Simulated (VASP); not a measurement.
# K3Li (Fm-3m) in VASP: notebook, part 2 of 2

VASP 6.6.1. The steps go on from the part before.

**4. Relaxation of cell and atoms, PBEsol+D3(BJ)**

This run uses another cell than the first one, of 56.92 Å³/atom.

The input, INCAR:

```
  ALGO = Normal
  EDIFF = 1E-6
  EDIFFG = -0.01
  ENCUT = 600
  GGA = PS
  IBRION = 2
  ISIF = 3
  ISMEAR = -1
  IVDW = 12
  LASPH = T
  LCHARG = F
  LREAL = F
  LWAVE = F
  NELM = 60
  NSW = 80
  PREC = Accurate
  SIGMA = 0.3
```

The input, KPOINTS:

```
k-points
0
Gamma
  3 3 3
```

The input, POSCAR:

```
K3Li
1.0
    0.0000000000      4.8464900000      4.8464900000
    4.8464900000      0.0000000000      4.8464900000
    4.8464900000      4.8464900000      0.0000000000
K Li
3 1
Direct
    0.2500000000      0.2500000000      0.2500000000
    0.7500000000      0.7500000000      0.7500000000
    0.5000000000      0.5000000000      0.5000000000
    0.0000000000      0.0000000000      0.0000000000
```

Potentials or basis: VASP PAW PBE potentials, release 64 (K_sv, Li_sv).

Run with:

```
$ cat potpaw_PBE.64/K_sv/POTCAR potpaw_PBE.64/Li_sv/POTCAR > POTCAR
$ mpirun -np 1 vasp_std > vasp.out
```

OUTCAR:

```text
EDIFF = 1E-6
   EDIFFG = -0.01
   ENCUT = 600
   GGA = PS
   IBRION = 2
   ISIF = 3
   ISMEAR = -1
   IVDW = 12
   LASPH = T
   LREAL = F
   NELM = 60
   NSW = 80
   PREC = Accurate
 IVDW          = 12

 ion  position               nearest neighbor table
   1  0.250  0.250  0.250-
   2  0.750  0.750  0.750-
   3  0.500  0.500  0.500-
   4  0.000  0.000  0.000-

  LATTYP: Found a face centered cubic cell.
 ALAT       =     9.6929800000

  Lattice vectors:

 A1 = (   0.0000000000,   4.8464900000,   4.8464900000)
 A2 = (   4.8464900000,   0.0000000000,   4.8464900000)
 A3 = (   4.8464900000,   4.8464900000,   0.0000000000)

Analysis of symmetry for initial positions (statically):
=====================================================================
 Subroutine PRICEL returns:
 Original cell was already a primitive cell.

 Routine SETGRP: Setting up the symmetry group for a
 face centered cubic supercell.

 Subroutine GETGRP returns: Found 48 space group operations
 (whereof 48 operations were pure point group operations)
 out of a pool of 48 trial point group operations.

The static configuration has the point symmetry O_h .

Analysis of symmetry for dynamics (positions and initial velocities):
=====================================================================
 Subroutine PRICEL returns:
 Original cell was already a primitive cell.
[... 132 lines left out ...]

 Free energy of the ion-electron system (eV)
  ---------------------------------------------------
  ext. energy  EPLUGINS =         0.00000000
  ---------------------------------------------------
  free energy    TOTEN  =        -5.41547279 eV

  energy without entropy =       -4.64622680  energy(sigma->0) =       -5.03084979

------------------------ aborting loop because EDIFF is reached ----------------------------------------

 Edisp (eV)   -0.51507

 E8    (eV) :    -0.3771
[... 33 lines left out ...]
--------------------------------------- Ionic step        2  -------------------------------------------

 number of electron      30.0000009 magnetization

 E-fermi :  -0.0470     XC(G=0):  -6.0623

 val. band max:       -0.2475995985   @ k =   0.3333   0.0000   0.0000
 cond. band min:       0.1729762698   @ k =   0.3333   0.3333   0.0000
 fundamental gap:      0.4205758683
 Fermi energy:        -0.0469688161

 k-point     1 :       0.0000    0.0000    0.0000
  band No.  band energies     occupation
      1     -47.1719      2.00000
      2     -31.9717      2.00000
      3     -31.7184      2.00000
      4     -31.7160      2.00000
      5     -15.5303      2.00000
      6     -15.5303      2.00000
[... 202 lines left out ...]
--------------------------------------- Ionic step        5  -------------------------------------------

 number of electron      29.9999995 magnetization

 Free energy of the ion-electron system (eV)
  ---------------------------------------------------
  ext. energy  EPLUGINS =         0.00000000
  ---------------------------------------------------
  free energy    TOTEN  =        -5.39334907 eV

  energy without entropy =       -4.64601016  energy(sigma->0) =       -5.01967962

 E-fermi :   0.1016     XC(G=0):  -6.2275

 val. band max:       -0.0982213185   @ k =   0.3333   0.0000   0.0000
 cond. band min:       0.3092890259   @ k =   0.3333   0.3333   0.0000
 fundamental gap:      0.4075103443
 Fermi energy:         0.1016269700

 k-point     1 :       0.0000    0.0000    0.0000
  band No.  band energies     occupation
      1     -46.9040      2.00000
      2     -31.8036      2.00000
      3     -31.5271      2.00000
      4     -31.5238      2.00000
      5     -15.3685      2.00000
      6     -15.3685      2.00000
[... 112 lines left out ...]
  FREE ENERGIE OF THE ION-ELECTRON SYSTEM (eV)
  ---------------------------------------------------
  free  energy   TOTEN  =        -5.9519449365 eV

  energy  without entropy=       -5.2046060273  energy(sigma->0) =       -5.57827548

 reached required accuracy - stopping structural energy minimisation
```

OSZICAR:

```text
N       E                     dE             d eps       ncg     rms          rms(c)
DAV:   1     0.223504889305E+03    0.22350E+03   -0.12978E+04   152   0.144E+03
DAV:   2     0.124718084141E+02   -0.21103E+03   -0.20768E+03   171   0.352E+02
DAV:   3    -0.428407621447E+01   -0.16756E+02   -0.16487E+02   245   0.811E+01
[... 53 lines left out ...]
DAV:   6    -0.539339548853E+01    0.16073E-03   -0.90713E-04   199   0.167E-01    0.121E-01
DAV:   7    -0.539336491278E+01    0.30576E-04   -0.11005E-04   271   0.563E-02    0.632E-02
DAV:   8    -0.539335232736E+01    0.12585E-04   -0.17142E-05   245   0.262E-02    0.134E-02
DAV:   9    -0.539334856039E+01    0.37670E-05   -0.50542E-06   166   0.144E-02    0.428E-03
DAV:  10    -0.539334907060E+01   -0.51021E-06   -0.53591E-07    85   0.458E-03
   5 F= -.59519449E+01 E0= -.55782755E+01  d E =-.214059E-01
```

Run time: 3.8 min. Hardware: 1 thread of Intel Xeon 8259CL, shared host; peak memory 0.45 GiB.

Results:

| Quantity | Value |
| --- | --- |
| Free energy | -5.9519 eV |
| Relaxed volume | 52.47 Å³/atom |
| Relaxed cell | a = 6.671 Å, b = 6.671 Å, c = 6.671 Å, α = 60.00°, β = 60.00°, γ = 60.00° |
| Space group after relaxing (to 0.1 Å) | Fm-3m (No. 225) |
| Energy gained by relaxing | 5.4 meV/atom |
| Ionic steps | 5 |
| Pressure after relaxing | 0.0 GPa |
| Band gap on the k mesh | zero (bands 15 and 16 overlap by 1.63 eV) |
| Dispersion energy per atom | -0.140 eV |

Step by step:
| step | energy change (eV) | largest force (eV/Å) | pressure (GPa) | volume (Å³) |
| --- | --- | --- | --- | --- |
| 1 | 0.0000 | 0.0000 | -0.35 | 227.67 |
| 2 | -0.0082 | 0.0000 | -0.28 | 223.56 |
| 3 | -0.0199 | 0.0000 | -0.10 | 214.10 |
| 4 | -0.0068 | 0.0000 | 0.37 | 195.98 |
| 5 | -0.0214 | 0.0000 | -0.01 | 209.89 |

Final structure:
```
K Li
1.0
     0.00000    4.71689    4.71689
     4.71689    0.00000    4.71689
     4.71689    4.71689    0.00000
K Li
3 1
Direct
  0.25000 0.25000 0.25000
  0.75000 0.75000 0.75000
  0.50000 0.50000 0.50000
  0.00000 0.00000 0.00000
```

Levels at points of the mesh, in eV from the Fermi level:
```
           k point  band 11  band 12  band 13  band 14  band 15  band 16  band 17  band 18
(0.00, 0.00, 0.00)   -15.16   -15.16   -15.16    -2.44     1.32     1.32     1.32     2.12
```

Caveat: the k points lie up to 0.38 Å⁻¹ apart in the final cell, too coarse for converged energies and pressures of a metal; the cutoff is under 1.25 times the usual one of these potentials, so pressure, stress and relaxed cells hold a basis-set (Pulay) error; the highest band is partly filled, so the run has too few bands; so wide a smearing shifts energies and pressures; the PAW data sets were made with another functional, which shifts forces and pressure a little.

**5. Relaxation of cell and atoms, BLYP+D3(BJ)**

This run uses another cell than the first one, of 56.92 Å³/atom.

The input, INCAR:

```
SYSTEM = K3Li
PREC     = Accurate       ! precision mode
ENCUT    = 600            ! plane-wave cutoff, eV
EDIFF    = 1E-7           ! SCF threshold, eV
ISMEAR   = -1             ! smearing method
SIGMA    = 0.3            ! smearing width, eV
LREAL    = .False.        ! projectors in reciprocal space
LASPH    = .True.         ! aspherical terms in the spheres
NELM     = 60             ! most SCF steps
ALGO     = Normal         ! electronic algorithm
ISIF     = 3              ! what is computed and relaxed
LWAVE    = .False.        ! write WAVECAR
LCHARG   = .False.        ! write CHGCAR
GGA      = B5             ! functional
ALDAX    = 1.0          
AGGAX    = 1.0          
AGGAC    = 1.0          
ALDAC    = 0.0          
IVDW     = 12             ! dispersion correction
VDW_S6   = 1.0          
VDW_S8   = 2.6996       
VDW_A1   = 0.4298       
VDW_A2   = 4.2359       
IBRION   = 2              ! ionic algorithm
NSW      = 80             ! ionic steps
EDIFFG   = -0.01          ! ionic threshold
```

The input, KPOINTS:

```
regular mesh
0
Gamma
  3 3 3
  0 0 0
```

POSCAR is that of step 4.

Potentials or basis: VASP PAW PBE potentials, release 64 (K_sv, Li_sv).

Run with:

```
$ cat potpaw_PBE.64/K_sv/POTCAR potpaw_PBE.64/Li_sv/POTCAR > POTCAR
$ mpirun -np 1 vasp_std > vasp.out
```

OUTCAR:

```text
SYSTEM = K3Li
   PREC = Accurate
   ENCUT = 600
   EDIFF = 1E-7
   ISMEAR = -1
   LREAL = .False.
   LASPH = .True.
   NELM = 60
   ISIF = 3
   GGA = B5
   IVDW = 12
   IBRION = 2
   NSW = 80
   EDIFFG = -0.01
 IVDW          = 12

 ion  position               nearest neighbor table
   1  0.250  0.250  0.250-
   2  0.750  0.750  0.750-
   3  0.500  0.500  0.500-
   4  0.000  0.000  0.000-

  LATTYP: Found a face centered cubic cell.
 ALAT       =     9.6929800000

  Lattice vectors:

 A1 = (   0.0000000000,   4.8464900000,   4.8464900000)
 A2 = (   4.8464900000,   0.0000000000,   4.8464900000)
 A3 = (   4.8464900000,   4.8464900000,   0.0000000000)

Analysis of symmetry for initial positions (statically):
=====================================================================
 Subroutine PRICEL returns:
 Original cell was already a primitive cell.

 Routine SETGRP: Setting up the symmetry group for a
 face centered cubic supercell.

 Subroutine GETGRP returns: Found 48 space group operations
 (whereof 48 operations were pure point group operations)
 out of a pool of 48 trial point group operations.

The static configuration has the point symmetry O_h .

Analysis of symmetry for dynamics (positions and initial velocities):
=====================================================================
 Subroutine PRICEL returns:
 Original cell was already a primitive cell.

 Routine SETGRP: Setting up the symmetry group for a
 face centered cubic supercell.

 Subroutine GETGRP returns: Found 48 space group operations
 (whereof 48 operations were pure point group operations)
 out of a pool of 48 trial point group operations.

The dynamic configuration has the point symmetry O_h .

 Subroutine INISYM returns: Found 48 space group operations
 (whereof 48 operations are pure point group operations),
 and found     1 'primitive' translations

----------------------------------------------------------------------------------------

                                     Primitive cell

  volume of cell :     227.6732

  direct lattice vectors                    reciprocal lattice vectors
     0.000000000  4.846490000  4.846490000    -0.103167447  0.103167447  0.103167447
     4.846490000  0.000000000  4.846490000     0.103167447 -0.103167447  0.103167447
     4.846490000  4.846490000  0.000000000     0.103167447  0.103167447 -0.103167447

  length of vectors
     6.853971888  6.853971888  6.853971888     0.178691260  0.178691260  0.178691260

  position of ions in fractional coordinates (direct lattice)
     0.250000000  0.250000000  0.250000000
     0.750000000  0.750000000  0.750000000
     0.500000000  0.500000000  0.500000000
     0.000000000  0.000000000  0.000000000

  ion indices of the primitive-cell ions
   primitive index   ion index
                 1           1
                 2           2
                 3           3
                 4           4

----------------------------------------------------------------------------------------

 KPOINTS: regular mesh

Automatic generation of k-mesh.
 Grid dimensions read from file:
 generate k-points for:    3    3    3

 Generating k-lattice:

  Cartesian coordinates                     Fractional coordinates (reciprocal lattice)
    -0.034389149  0.034389149  0.034389149     0.333333333  0.000000000  0.000000000
     0.034389149 -0.034389149  0.034389149     0.000000000  0.333333333  0.000000000
     0.034389149  0.034389149 -0.034389149     0.000000000  0.000000000  0.333333333

  Length of vectors
     0.059563753  0.059563753  0.059563753

  Shift w.r.t. Gamma in fractional coordinates (k-lattice)
     0.000000000  0.000000000  0.000000000

 Subroutine IBZKPT returns following result:
 ===========================================

 Found      4 irreducible k-points:

 Following reciprocal coordinates:
            Coordinates               Weight
  0.000000  0.000000  0.000000      1.000000
  0.333333  0.000000  0.000000      8.000000
  0.333333  0.333333  0.000000      6.000000
 -0.333333  0.333333  0.000000     12.000000
   k-points           NKPTS =      4   k-points in BZ     NKDIM =      4   number of bands    NBANDS=     19
   number of dos      NEDOS =    301   number of ions     NIONS =      4
   total plane-waves  NPLWV = 175616
   dimension x,y,z NGX =    56 NGY =   56 NGZ =   56
   dimension x,y,z NGXF=   112 NGYF=  112 NGZF=  112
   ions per type =               3   1
   NGX,Y,Z   is equivalent  to a cutoff of  13.58, 13.58, 13.58 a.u.
   NGXF,Y,Z  is equivalent  to a cutoff of  27.17, 27.17, 27.17 a.u.
 SYSTEM =  K3Li
   PREC   = accura    normal or accurate (medium, high low for compatibility)
   ISTART =      0    job   : 0-new  1-cont  2-samecut
   ICHARG =      2    charge: 1-file 2-atom 10-const
   ISPIN  =      1    spin polarized calculation?
   LNONCOLLINEAR =      F non collinear calculations
   LSORBIT =      F    spin-orbit coupling
   LASPH  =      T    aspherical Exc in radial PAW
   ENCUT  =  600.0 eV  44.10 Ry    6.64 a.u.  13.69 13.69 13.69*2*pi/ulx,y,z
   NELM   =     60;   NELMIN=  2; NELMDL= -5     # of ELM steps
   EDIFF  = 0.1E-06   stopping-criterion for ELM
   LREAL  =      F    real-space projection
   EDIFFG = -.1E-01   stopping-criterion for IOM
   NSW    =     80    number of steps for IOM
   IBRION =      2    ionic relax: 0-MD 1-quasi-New 2-CG
   NFREE  =      1    steps in history (QN), initial steepest desc. (CG)
   ISIF   =      3    stress and relaxation
   ISYM   =      2    0-nonsym 1-usesym 2-fastsym
   POTIM  = 0.5000    time-step for ionic-motion
   TEBEG  =    0.0;   TEEND  =   0.0 temperature during run
   PSTRESS=    0.0 pullay stress
   NELECT =      30.0000    total number of electrons
   NUPDOWN=      -1.0000    fix difference up-down
   EMIN   =  10.00;   EMAX   =-10.00  energy-range for DOS
   EFERMI =   0.00;   METHOD = LEGACY
   ISMEAR =    -1;   SIGMA  =   0.30  broadening in eV -4-tet -1-fermi 0-gaus
   EFERMI_NEDOS =   21; number of points for ismear=-14 and -15
   IALGO  =     38    algorithm
   IMIX   =      4    mixing-type and parameters
     AMIX     =   0.40;   BMIX     =  1.00
     AMIX_MAG =   1.60;   BMIX_MAG =  1.00
  volume/ion in A,a.u.               =      56.92       384.10
  Fermi-wavevector in a.u.,A,eV,Ry     =   0.833063  1.574261  9.442365  0.693994
  Thomas-Fermi vector in A             =   1.946224
   LORBIT       =      0    0 simple, 1 ext, 2 COOP (PROOUT), +10 PAW based schemes
   GGA     = B5    functional components
   LHFCALC =     F    Hartree Fock is set to
   AEXX    =    0.0000 exact exchange contribution
   IVDW    =    12    specifies the selected vdW correction
   LEPSILON=     F    determine dielectric tensor
   LRPA    =     F    only Hartree local field effects (RPA)
 conjugate gradient relaxation of ions
 non-spin polarized calculation
  energy-cutoff  :      600.00
  volume of cell :      227.67
 maximum number of plane-waves:      7631
   NGX = 27   NGY = 27   NGZ = 27

--------------------------------------- Ionic step        1  -------------------------------------------

 number of electron      30.0000009 magnetization

 Free energy of the ion-electron system (eV)
  ---------------------------------------------------
  ext. energy  EPLUGINS =         0.00000000
  ---------------------------------------------------
  free energy    TOTEN  =        -3.71094986 eV

  energy without entropy =       -2.93767985  energy(sigma->0) =       -3.32431485

------------------------ aborting loop because EDIFF is reached ----------------------------------------

 Edisp (eV)   -1.20563

 E8    (eV) :    -0.9563

  FORCE on cell =-STRESS in cart. coord.  units (eV):
  Direction    XX          YY          ZZ          XY          YZ          ZX
  --------------------------------------------------------------------------------------
  -------------------------------------------------------------------------------------
  Total      -0.87519    -0.87519    -0.87519    -0.00000     0.00000    -0.00000
  in kB      -6.15886    -6.15886    -6.15886    -0.00000     0.00000    -0.00000
  external pressure =       -6.16 kB  Pullay stress =        0.00 kB
[... 107 lines left out ...]
  energy  without entropy=       -4.2351904274  energy(sigma->0) =       -4.60684062

--------------------------------------- Ionic step        4  -------------------------------------------

 number of electron      30.0000000 magnetization

 Free energy of the ion-electron system (eV)
  ---------------------------------------------------
  ext. energy  EPLUGINS =         0.00000000
  ---------------------------------------------------
  free energy    TOTEN  =        -3.58939028 eV

  energy without entropy =       -2.84818796  energy(sigma->0) =       -3.21878912

 E-fermi :   0.7374     XC(G=0):  -5.9428

 val. band max:        0.5407802120   @ k =   0.3333   0.0000   0.0000
 cond. band min:       0.8888192379   @ k =   0.3333   0.3333   0.0000
 fundamental gap:      0.3480390259
 Fermi energy:         0.7373513957

 k-point     1 :       0.0000    0.0000    0.0000
  band No.  band energies     occupation
      1     -47.2282      2.00000
      2     -31.5056      2.00000
      3     -31.1867      2.00000
      4     -31.1825      2.00000
      5     -15.0964      2.00000
      6     -15.0964      2.00000
[... 11 lines left out ...]
     18       2.8068      0.00202
     19       2.8068      0.00202
[... 99 lines left out ...]
  FREE ENERGIE OF THE ION-ELECTRON SYSTEM (eV)
  ---------------------------------------------------
  free  energy   TOTEN  =        -4.9787450846 eV

  energy  without entropy=       -4.2375427680  energy(sigma->0) =       -4.60814393

 reached required accuracy - stopping structural energy minimisation
```

It took 8.9 min on 1 thread of Intel Xeon 8259CL, shared host; peak memory 0.46 GiB.

Results:

| Quantity | Value |
| --- | --- |
| Free energy | -4.9787 eV |
| Relaxed volume | 49.45 Å³/atom |
| Relaxed cell | a = 6.540 Å, b = 6.540 Å, c = 6.540 Å, α = 60.00°, β = 60.00°, γ = 60.00° |
| Space group after relaxing (to 0.1 Å) | Fm-3m (No. 225) |
| Energy gained by relaxing | 15.5 meV/atom |
| Ionic steps | 4 |
| Pressure after relaxing | 0.0 GPa |
| Band gap on the k mesh | zero (bands 15 and 16 overlap by 1.56 eV) |
| Dispersion energy per atom | -0.347 eV |

Step by step:
| step | energy change (eV) | largest force (eV/Å) | pressure (GPa) | volume (Å³) |
| --- | --- | --- | --- | --- |
| 1 | 0.0000 | 0.0000 | -0.62 | 227.67 |
| 2 | -0.0247 | 0.0000 | -0.50 | 220.54 |
| 3 | -0.0619 | 0.0000 | -0.06 | 200.04 |
| 4 | -0.0622 | 0.0000 | 0.01 | 197.82 |

Final structure:
```xyz
4
Lattice="0.0000 4.6246 4.6246 4.6246 0.0000 4.6246 4.6246 4.6246 0.0000" Properties=species:S:1:pos:R:3 pbc="T T T"
K     2.3123    2.3123    2.3123
K     6.9369    6.9369    6.9369
K     4.6246    4.6246    4.6246
Li    9.2493    4.6246    4.6246
```

Levels at points of the mesh, in eV from the Fermi level:
| k point | band 11 | band 12 | band 13 | band 14 | band 15 | band 16 | band 17 | band 18 |
| --- | --- | --- | --- | --- | --- | --- | --- | --- |
| (0.00, 0.00, 0.00) | -15.48 | -15.48 | -15.48 | -2.51 | 1.27 | 1.27 | 1.27 | 2.07 |

Caveat: the k points lie up to 0.39 Å⁻¹ apart in the final cell, too coarse for converged energies and pressures of a metal; the cutoff is under 1.25 times the usual one of these potentials, so pressure, stress and relaxed cells hold a basis-set (Pulay) error; the highest band is partly filled, so the run has too few bands; so wide a smearing shifts energies and pressures; the PAW data sets were made with another functional, which shifts forces and pressure a little.

**6. Summary**

| task | level | potentials or basis | cell | cutoff (eV) | gap on the mesh (eV) | pressure (GPa) | relaxed volume (Å³/atom) |
| --- | --- | --- | --- | --- | --- | --- | --- |
| single point | PBEsol+D3(BJ) | VASP PAW PBE potentials, release 64 (K_sv, Li_sv) | a = 6.673 Å, angles 60.0°, 4 atoms | 520 | none | - | - |
| relaxation of cell and atoms | LDA | VASP PAW LDA potentials, release 64 (K_sv, Li_sv) | relaxed from a = 6.854 Å, angles 60.0°, 4 atoms | 600 | none | 0.0 | 51.73 |
| relaxation of cell and atoms | PBEsol+D3(BJ) | VASP PAW PBE potentials, release 64 (K_sv, Li_sv) | relaxed from a = 6.854 Å, angles 60.0°, 4 atoms | 600 | none | 0.0 | 52.47 |
| relaxation of cell and atoms | BLYP+D3(BJ) | VASP PAW PBE potentials, release 64 (K_sv, Li_sv) | relaxed from a = 6.854 Å, angles 60.0°, 4 atoms | 600 | none | 0.0 | 49.45 |

Alike in all rows: no spin polarisation; k mesh 3 × 3 × 3; smearing fermi-dirac 0.3 eV.

Caveats: all runs use coarse meshes; the cutoff is under 1.25 times the usual one of these potentials, so pressure, stress and relaxed cells hold a basis-set (Pulay) error; so wide a smearing shifts energies and pressures; the PAW data sets were made with another functional, which shifts forces and pressure a little (at least some runs); the highest band is partly filled, so the run has too few bands (at least some runs).

Absolute energies hang on the potentials; compare differences alone.

The gap in the log of VASP goes by the Fermi energy; the results here count the filled bands.